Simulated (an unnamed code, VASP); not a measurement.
# Cross-check of RbBr (Fm-3m) between VASP and the unnamed code

Wanted: the spread between two codes on one cell, functional and k mesh. The cell is taken from a series of runs on this material, whose earlier steps may have relaxed, scaled, displaced or heated it; both programs get it as it stands.

Method: plane waves, with VASP 6.6.1 beside it; PBEsol, in the unnamed code.

**1. The starting structure**

The structure is cubic, space group Fm-3m (No. 225). Conventional cell: a = 6.854 Å, b = 6.854 Å, c = 6.854 Å, α = 90.00°, β = 90.00°, γ = 90.00°. Nearest to Rb lie 6 Br at 3.43 Å. Nearest to Br lie 6 Rb at 3.43 Å. Farther neighbours and most contacts between anions are not listed.

As a file:

```cif
data_structure
_symmetry_space_group_name_H-M 'Fm-3m'
_symmetry_Int_Tables_number 225
_cell_length_a 6.8540
_cell_length_b 6.8540
_cell_length_c 6.8540
_cell_angle_alpha 90.000
_cell_angle_beta 90.000
_cell_angle_gamma 90.000
_cell_volume 321.98
loop_
_atom_site_label
_atom_site_type_symbol
_atom_site_symmetry_multiplicity
_atom_site_Wyckoff_symbol
_atom_site_fract_x
_atom_site_fract_y
_atom_site_fract_z
_atom_site_occupancy
Rb1 Rb 4 a 0.00000 0.00000 0.00000 1
Br1 Br 4 b 0.50000 0.00000 0.00000 1
```

**2. The unnamed code: relaxation of cell and atoms, PBEsol**

The unnamed code runs on its default PAW (the set named soft_2) files.

The relaxed volume is the usual yardstick between codes: in a stiff, nearly cubic crystal its relative difference is about their pressure difference at one cell divided by the bulk modulus.

File input.yaml:

```yaml
crystal:
  lattice:
    - [0.0, 3.427, 3.427]
    - [3.427, 0.0, 3.427]
    - [3.427, 3.427, 0.0]
  atoms:
    - { symbol: Rb, position: [0.0, 0.0, 0.0] }
    - { symbol: Br, position: [0.5, 0.5, 0.5] }
basis:
  ecutwfc: 420
  xc_grid: 2
hamiltonian:
  xc: pbesol
kpoints:
  mp_grid: { grid: [7, 7, 7] }
scf:
  occupations: { method: fixed }
  max_iter: 120
relax:
  f_tol: 0.005
  max_steps: 60
  cell: {}
output:
  forces: true
  stress: true
checkpoint:
  write: "../cell.run"
  compress: false
  write_wavefunctions: false
  write_every: 100000
```

Command:

```sh
$ dft run input.yaml --threads 2 --pin off --max-ram 3768MiB --backend cpu --events-out ev --progress --plain --runs-dir out
```

Numbers of over 12 decimals in the logs are rounded to 6 here.

Log:

```text
Engine: dft, x86_64-unknown-linux-gnu
Pseudopotentials: kind: paw
Pseudopotential: Rb, paw, valence charge 9, recommended cutoff 420 eV (normal), Rb.paw
Pseudopotential: Br, paw, valence charge 7, recommended cutoff 420 eV (normal), Br.paw
Functional definition: PBEsol
  exchange = pbesol_x
  correlation = pbesol_c
Crystal: 2 atoms, lattice volume = 80.496 Å³
Basis set: ecut = 420 eV, 1591 PW (Γ), exchange–correlation on 72×72×72 points (8 copies of the dense FFT grid, shifted against one another)
Bands: 12, of which v1, the nominal top of the filled ones, is band 8 counted from 1 (7 counted from 0)
Symmetry: 48 space group operations
Space group: Fm-3m (ITA 225), of the structure as read, at distance tolerance 4.3e-5 Å
k-points: 20 of 343
Non-local potential: Rb, projectors of the file, l = 0: 3, l = 1: 2, l = 2: 2
Non-local potential: Br, projectors of the file, l = 0: 2, l = 1: 2, l = 2: 2
PAW form: soft (Blöchl's): semilocal exchange-correlation on the pseudo side does not see the compensation charge
PAW frozen core: Rb, regenerated for the run's functional, and the local potential with it (the file was generated under x = pbe(κ = 0.804, μ = 0.219515), c = pbe(β = 0.066725))
PAW frozen core: Br, regenerated for the run's functional, and the local potential with it (the file was generated under x = pbe(κ = 0.804, μ = 0.219515), c = pbe(β = 0.066725))
PAW one-centre angular grid: Rb, 110 points (default); XC on 64 Gauss nodes
PAW one-centre angular grid: Br, 110 points (default); XC on 64 Gauss nodes
Initial density: superposition of atomic densities (neutral atoms: chi_scale 0, normalization atom), corrected by the library's trained network
Initial wavefunctions: pseudopotential atomic-orbital guess
Functional: x = pbesol(κ = 0.804, μ = 0.123457), c = pbesol(β = 0.046)
SCF iter   1: F=—  HF=-5956.950301 eV  |F-HF|=—  |Δ(HF+E_count)|=         —  Δρ=1.45e-3  dr2=2.63e-3  ethr=1.77e-3  ⟨swp⟩=6.2  Hψ=1395  notcnv=0  defer=36
preconditioner: auto → none  [insulator: Δε(μ)=4.187 eV  Ē_g=13.222 eV  n_scr=14 (ndim 8)  ℏωp=15.5 eV  f_vac=0.082  ε∞_Penn≈2.4]
SCF iter   2: F=—  HF=-5956.949987 eV  |F-HF|=—  |Δ(HF+E_count)|=   3.15e-4  Δρ=6.27e-4  dr2=1.73e-4  ethr=1.65e-5  ⟨swp⟩=3.0  Hψ=579  notcnv=0  defer=40
SCF iter   3: F=—  HF=-5956.950031 eV  |F-HF|=—  |Δ(HF+E_count)|=   4.47e-5  Δρ=2.53e-4  dr2=3.39e-5  ethr=1.08e-6  ⟨swp⟩=2.6  Hψ=386  notcnv=0  defer=38
SCF iter   4: F=—  HF=-5956.950047 eV  |F-HF|=—  |Δ(HF+E_count)|=   1.61e-5  Δρ=1.48e-5  dr2=9.94e-8  ethr=2.12e-7  ⟨swp⟩=2.1  Hψ=339  notcnv=0  defer=35
iter 5 did not close the SCF: its close was put off for the readings that it lacked (scf_convergence_deferred on its scf_iter line)
SCF iter   5: F=-5956.950048 eV  HF=-5956.950048 eV  |F-HF|=1.24e-8  |Δ(HF+E_count)|=   1.82e-7  Δρ=4.20e-6  dr2=4.48e-9  ethr=6.22e-10  ⟨swp⟩=2.4  Hψ=410  notcnv=0  defer=35
SCF iter   6: F=-5956.950048 eV  HF=-5956.950048 eV  |F-HF|=3.46e-11  |Δ(HF+E_count)|=   1.44e-8  Δρ=4.35e-7  dr2=6.69e-11  ethr=2.80e-11  ⟨swp⟩=2.2  Hψ=863  notcnv=0
SCF 1 converged in 6 iterations: F = -5956.950048 eV  dr2 = 6.69e-11
  greatest PAW one-centre occupation: 0.973 electrons in one spin orbital (limit 2), on the Rb atom at site 0 (counted from 0), in its partial waves of l = 0
relax step   1: F+E_penalty+E_count = -5956.95004768 eV  Δ(F+E_penalty+E_count) = +0.000e0 eV  max|allowed force component| = 2.449e-30 eV/Å  Δτ_max = 0.0000 Å  P = -0.057 GPa  Ω = 80.496 Å³  (6 SCF iters, dr2 threshold 1.00e-7 eV, accepted)
[...]
relax step   2: F+E_penalty+E_count = -5956.95009543 eV  Δ(F+E_penalty+E_count) = -4.775e-5 eV  max|allowed force component| = 6.048e-30 eV/Å  Δτ_max = 0.0000 Å  P = -0.033 GPa  Ω = 80.349 Å³  energy of the carried Pulay correction = +6.700e-6 eV  (5 SCF iters, dr2 threshold 8.22e-9 eV, accepted)
[...]
relax step   3: F+E_penalty+E_count = -5956.95009000 eV  Δ(F+E_penalty+E_count) = +5.430e-6 eV  max|allowed force component| = 4.766e-30 eV/Å  Δτ_max = 0.0000 Å  P = -0.033 GPa  Ω = 80.349 Å³  stress off target by 3.25e-2 GPa  SCF on the basis re-selected at this cell (its energy is not comparable with the rows above)  (4 SCF iters)
basis re-selected at this cell: Δ(F+E_penalty+E_count) = +5.430e-6 eV, ΔP = +0.000 GPa vs the last step (what re-selecting the basis moved, of the pressure what is left beyond the Pulay correction that the steps carried, after the strain that the cell walked since its last selection, with what the two solves' SCF thresholds leave and, on support functions, any second-order correction that the steps lacked; it is no m [...]
SCF converged after 4 iterations
Free energy (F): -5956.950090 eV
Harris-Foulkes:  -5956.950090 eV  (|F-HF|=1.82e-12)
Internal energy: -5956.950090 eV  (E = F + TS)
E sigma→0 (E₀):  -5956.950090 eV
Fermi energy:    1.135166 eV
--- Per-component energies (eV) ---
  E_band       = -108.162435
  E_kinetic    = 327.111079
  E_local      = -800.361371  (includes V_loc(G=0)·N_el)
  E_nonlocal   = 245.161662
  E_hartree    = 205.433286
  E_xc         = -391.688579
  E_vxc        = -241.241618  (∫ρ·V_xc dr)
  E_paw        = -4772.015558  (= ΣΔE_a)
  E_vpaw       = -49.698750  (= ΣTr[D̂ρ^β])
  E_aug_tail   = -0.000001  (compensation charges beyond the density's cutoff)
  E_ewald      = -770.806549
  E_core_change = 0.215941  (= ΣΔE_core)
  E_smearing   = -0.000000  (= −TS)
  E_closure    = 0.000000  (closes the sum)
  Σ components = -5956.950090   (vs F -5956.950090, Δ=0.00e0)
--- Forces (eV/Å), atoms counted from 1 ---
  atom   1  Rb    -0.00000000     0.00000000    -0.00000000
  atom   2  Br     0.00000000    -0.00000000     0.00000000
  max |Σ_I F_I| component: 7.30e-30 eV/Å
--- Stress (GPa, compression-positive) ---
       -0.032526      -0.000000      -0.000000
       -0.000000      -0.032526       0.000000
       -0.000000      -0.000000      -0.032526
  P = ⅓ Tr σ = -0.0325 GPa (-0.325 kbar)
--- Relaxed structure (2 steps of the walk, 2 accepted, 1 SCFs on fresh bases) ---
  F+E_penalty+E_count = -5956.95009000 eV   max|allowed force component| = 4.766e-30 eV/Å   (the final SCF, on the basis selected at the relaxed cell)
  cell:  # Å, volume = 80.3494 Å³
    - [0, 3.424923, 3.424923]
    - [3.424923, 0, 3.424923]
    - [3.424923, 3.424923, 0]
  atoms:
    - { symbol: Rb, position: [0, 0, 0] }
    - { symbol: Br, position: [0.500000, 0.500000, 0.500000] }
```

Wall time 0.99 s (2 threads of Intel Xeon 6975P-C (Granite Rapids), shared host); peak memory 0.4 GiB.

**3. VASP: relaxation of cell and atoms, PBEsol**

The same cell, functional and mesh now go to VASP, with its own data sets.

Lines of VASP's logs that name or quote its potential files are left out.

File INCAR:

```
SYSTEM = RbBr
PREC = Accurate ; ENCUT = 600
EDIFF = 1E-7 ; ISMEAR = 0
SIGMA = 0.01 ; LREAL = .FALSE.
LASPH = .TRUE. ; NELM = 60
ALGO = Normal ; ISIF = 3
LWAVE = .FALSE. ; LCHARG = .FALSE.
GGA = PS ; IBRION = 2
NSW = 80 ; EDIFFG = -0.005
```

File POSCAR:

```
RbBr
1.0
    0.0000000000      3.4270000000      3.4270000000
    3.4270000000      0.0000000000      3.4270000000
    3.4270000000      3.4270000000      0.0000000000
Rb Br
1 1
Direct
    0.0000000000      0.0000000000      0.0000000000
    0.5000000000      0.5000000000      0.5000000000
```

File KPOINTS:

```
regular mesh
0
G
  7 7 7
  0 0 0
```

Potentials, in the order of the species: Rb_sv and Br (PBE family, release 64).

Command:

```sh
$ mpirun -np 1 vasp_std > vasp.out
```

Log:

```text
[banner, memory and clock lines left out]
POSCAR found type information on POSCAR RbBr
 POSCAR found :  2 types and       2 ions
|                                                                             |
|                                                                             |
|     You enforced a specific xc type in the INCAR file but a different       |
|     [... a line on the potential file left out ...]
|     I HOPE YOU KNOW WHAT YOU ARE DOING!                                     |
|                                                                             |

 LDA part: xc-table for (Slater+PW92), standard interpolation
 POSCAR, INCAR and KPOINTS ok, starting setup
 FFT: planning ... GRIDC
 FFT: planning ... GRID_SOFT
 FFT: planning ... GRID
 WAVECAR not read
 entering main loop
N       E                     dE             d eps       ncg     rms          rms(c)
DAV:   1     0.997313763566E+02    0.99731E+02   -0.73007E+03   480   0.128E+03
DAV:   2     0.510999163839E+00   -0.99220E+02   -0.92822E+02   724   0.193E+02
DAV:   3    -0.639243933621E+01   -0.69034E+01   -0.68716E+01   612   0.585E+01
DAV:   4    -0.655863259263E+01   -0.16619E+00   -0.16607E+00   748   0.857E+00
DAV:   5    -0.656040172892E+01   -0.17691E-02   -0.17691E-02   620   0.904E-01    0.277E+00
DAV:   6    -0.636145181076E+01    0.19895E+00   -0.32152E-01   556   0.285E+00    0.186E+00
DAV:   7    -0.634465737949E+01    0.16794E-01   -0.13948E-01   592   0.197E+00    0.915E-01
DAV:   8    -0.635436565362E+01   -0.97083E-02   -0.14657E-02   564   0.809E-01    0.916E-02
DAV:   9    -0.635505914236E+01   -0.69349E-03   -0.11647E-03   620   0.194E-01    0.600E-02
DAV:  10    -0.635541658432E+01   -0.35744E-03   -0.38392E-04   532   0.136E-01    0.121E-02
DAV:  11    -0.635543127473E+01   -0.14690E-04   -0.34254E-05   612   0.365E-02    0.106E-02
DAV:  12    -0.635543381626E+01   -0.25415E-05   -0.15420E-05   536   0.222E-02    0.291E-03
DAV:  13    -0.635543386596E+01   -0.49703E-07   -0.29033E-07   632   0.408E-03
   1 F= -.63554339E+01 E0= -.63554339E+01  d E =-.635543E+01
       N       E                     dE             d eps       ncg     rms          rms(c)
DAV:   1    -0.635550240258E+01   -0.68586E-04   -0.12340E-03   508   0.247E-01    0.381E-02
DAV:   2    -0.635545164700E+01    0.50756E-04   -0.98116E-05   600   0.689E-02    0.167E-02
DAV:   3    -0.635543898519E+01    0.12662E-04   -0.41591E-05   724   0.405E-02    0.546E-03
DAV:   4    -0.635543955195E+01   -0.56677E-06   -0.14144E-06   720   0.667E-03    0.281E-03
DAV:   5    -0.635543998985E+01   -0.43789E-06   -0.20963E-07   548   0.329E-03    0.124E-03
DAV:   6    -0.635544016684E+01   -0.17699E-06   -0.37988E-08   332   0.182E-03    0.285E-04
DAV:   7    -0.635544018588E+01   -0.19043E-07   -0.82684E-09   308   0.536E-04
   2 F= -.63554402E+01 E0= -.63554402E+01  d E =-.631992E-05
[... lines that VASP prints between these steps are left out, but for these:]
 reached required accuracy - stopping structural energy minimisation
```

Parts of OUTCAR (step 3):

```text
 ion  position               nearest neighbor table
   1  0.000  0.000  0.000-   2 3.43   2 3.43   2 3.43   2 3.43   2 3.43   2 3.43
   2  0.500  0.500  0.500-   1 3.43   1 3.43   1 3.43   1 3.43   1 3.43   1 3.43

----------------------------------------------------------------------------------------

  volume of cell :      80.4956

  direct lattice vectors                    reciprocal lattice vectors
     0.000000000  3.427000000  3.427000000    -0.145900204  0.145900204  0.145900204
     3.427000000  0.000000000  3.427000000     0.145900204 -0.145900204  0.145900204
     3.427000000  3.427000000  0.000000000     0.145900204  0.145900204 -0.145900204

 Following reciprocal coordinates:
            Coordinates               Weight
  0.000000  0.000000  0.000000      1.000000
  0.142857  0.000000  0.000000      8.000000
  0.285714  0.000000  0.000000      8.000000
  0.428571  0.000000  0.000000      8.000000
  0.142857  0.142857  0.000000      6.000000
  0.285714  0.142857  0.000000     24.000000
  0.428571  0.142857  0.000000     24.000000
 -0.428571  0.142857  0.000000     24.000000
 -0.285714  0.142857  0.000000     24.000000
 -0.142857  0.142857  0.000000     12.000000
  0.285714  0.285714  0.000000      6.000000
  0.428571  0.285714  0.000000     24.000000
 -0.428571  0.285714  0.000000     24.000000
 -0.285714  0.285714  0.000000     12.000000
  0.428571  0.428571  0.000000      6.000000
 -0.428571  0.428571  0.000000     12.000000
  0.428571  0.285714  0.142857     24.000000
 -0.428571  0.285714  0.142857     48.000000
 -0.428571  0.428571  0.142857     24.000000
 -0.285714  0.428571  0.142857     24.000000
   k-points           NKPTS =     20   k-points in BZ     NKDIM =     20   number of bands    NBANDS=     12
   number of dos      NEDOS =    301   number of ions     NIONS =      2
   total plane-waves  NPLWV =  64000
   dimension x,y,z NGX =    40 NGY =   40 NGZ =   40
   dimension x,y,z NGXF=    80 NGYF=   80 NGZF=   80
   ions per type =               1   1
[...]
1     -26.1931      2.00000
      2     -14.0435      2.00000
      3     -10.2970      2.00000
      4     -10.2970      2.00000
      5     -10.2610      2.00000
      6      -2.1969      2.00000
      7      -1.8859      2.00000
      8      -1.8859      2.00000
      9       2.9562      0.00000
     10       4.8630      0.00000
     11       5.8727      0.00000
     12       5.8727      0.00000

 k-point     6 :       0.2857    0.1429    0.0000
  band No.  band energies     occupation
      1     -26.1898      2.00000
      2     -14.0494      2.00000
      3     -10.3072      2.00000
      4     -10.3040      2.00000
      5     -10.2636      2.00000
      6      -2.4618      2.00000
      7      -2.0191      2.00000
      8      -1.9791      2.00000
      9       3.7467      0.00000
     10       4.6943      0.00000
     11       6.4433      0.00000
     12       6.5659      0.00000

 k-point     7 :       0.4286    0.1429    0.0000
  band No.  band energies     occupation
      1     -26.1862      2.00000
      2     -14.0579      2.00000
      3     -10.3110      2.00000
      4     -10.3077      2.00000
      5     -10.2703      2.00000
      6      -2.6724      2.00000
      7      -2.1819      2.00000
      8      -2.1172      2.00000
      9       4.6137      0.00000
     10       5.1776      0.00000
     11       7.0807      0.00000
     12       7.5405      0.00000

 k-point     8 :      -0.4286    0.1429    0.0000
  band No.  band energies     occupation
      1     -26.1851      2.00000
      2     -14.0625      2.00000
      3     -10.3297      2.00000
      4     -10.2979      2.00000
      5     -10.2583      2.00000
      6      -2.7513      2.00000
      7      -2.1988      2.00000
      8      -2.1978      2.00000
      9       4.9150      0.00000
     10       5.6464      0.00000
     11       7.1872      0.00000
     12       7.4362      0.00000

------------------------ aborting loop because EDIFF is reached ----------------------------------------

  FORCE on cell =-STRESS in cart. coord.  units (eV):
  Direction    XX          YY          ZZ          XY          YZ          ZX
  --------------------------------------------------------------------------------------
  augment    -7.00822    -7.00822    -7.00822     0.00000     0.00000     0.00000
  -------------------------------------------------------------------------------------
  Total       -0.0049382     -0.0049382     -0.0049382      0.0000000      0.0000000     -0.0000000
  in kB       -0.0983705     -0.0983705     -0.0983705      0.0000000      0.0000000     -0.0000000
  external PRESSURE =      -0.0983705 kB  Pullay stress =       0.0000000 kB

 VOLUME and BASIS-vectors are now :
 -----------------------------------------------------------------------------
  energy-cutoff  :      600.00
  volume of cell :       80.43
      direct lattice vectors                 reciprocal lattice vectors
     0.000000000  3.426061647  3.426061647    -0.145940164  0.145940164  0.145940164
     3.426061647  0.000000000  3.426061647     0.145940164 -0.145940164  0.145940164
     3.426061647  3.426061647  0.000000000     0.145940164  0.145940164 -0.145940164

 POSITION                                       TOTAL-FORCE (eV/Angst)
 -----------------------------------------------------------------------------------
      0.00000      3.42606      3.42606        -0.000000      0.000000      0.000000
      3.42606      3.42606      3.42606         0.000000     -0.000000     -0.000000
 -----------------------------------------------------------------------------------
    total drift:                               -0.000000     -0.000000      0.000000

  FREE ENERGIE OF THE ION-ELECTRON SYSTEM (eV)
  ---------------------------------------------------
  free  energy   TOTEN  =        -6.3554401859 eV

  energy  without entropy=       -6.3554401859  energy(sigma->0) =       -6.35544019

 reached required accuracy - stopping structural energy minimisation

[... 12 further parts left out ...]
```

**4. Differences**

Known differences besides the potentials themselves: fixed occupations in the unnamed code, narrow Gaussian smearing in VASP; the cutoff is 420 eV in the unnamed code and 600 eV in VASP; the unnamed code makes its cores anew for this functional, VASP keeps those of its PBE data sets; the unnamed code adds a Pulay correction to the stress that steers its cell, VASP none. Total energies have different zeros and are not compared.

Compared:

```csv
quantity,unnamed code,VASP,difference
volume (Å³),80.35,80.43,-0.10 %
"edge a after relaxation, in the typed setting (Å)",4.844,4.845,-0.03 %
```

**5. What came out**

* difference in volume (relaxation of cell and atoms, PBEsol): -0.100 %

**Reading.** The difference in volume is -0.100 % (relaxation of cell and atoms, PBEsol), within the 1.2 % picked in this series as the mark of a large difference, as far as the stopping tolerances let one tell. How closely two codes agree says nothing of how well the functional describes the real material.

[Lines on the potential files, build, host, timing and source positions are cut from VASP's logs without a mark.]

[Logs are printed without paths, hosts, clocks, repeated set-up lines and the standing remarks that a program may print on its own settings, such as how far it seeks lower states.]

[Hosts, paths, dates, database ids (printed as entryN), source tags and the programs' standing remarks are cut or masked in the printed files.]

[VASP runs that did not converge can be left out without a line of their own.]
